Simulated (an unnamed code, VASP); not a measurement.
# YS in VASP and in the unnamed code

```xyz
2
Lattice="0.0000 2.7316 2.6905 2.7316 0.0000 2.6905 2.7316 2.7316 0.0000" Properties=species:S:1:pos:R:3 pbc="T T T"
Y     2.7316    2.7316    2.6905
S     0.0000    0.0000    0.0000
```

Alike in both runs: task single point; functional PBEsol; k mesh 12 × 12 × 12; occupations gaussian, width 0.1 eV; no spin polarisation.

|  | VASP | unnamed code |
| --- | --- | --- |
| version | VASP 6.6.1 | unnamed code |
| potentials or method | VASP PAW PBE potentials, release 64 (Y_sv, S) | scalar-relativistic, plane waves, PAW |
| plane-wave cutoff (eV) | 520 | 420 |
| valence electrons in the cell | 17 | 17 |

```tsv
	VASP	unnamed code	unnamed code less VASP
gap on the k mesh at the Fermi level (eV)	none	none	-
pressure (GPa)	1.4	1.4	+0.04
largest component of the traceless stress (GPa)	2.62	2.61	-0.003
```

A gap of «none» marks a metal or a gap that the smearing closes.

Caveats: the PAW data sets were made with another functional, which shifts forces and pressure a little (VASP).
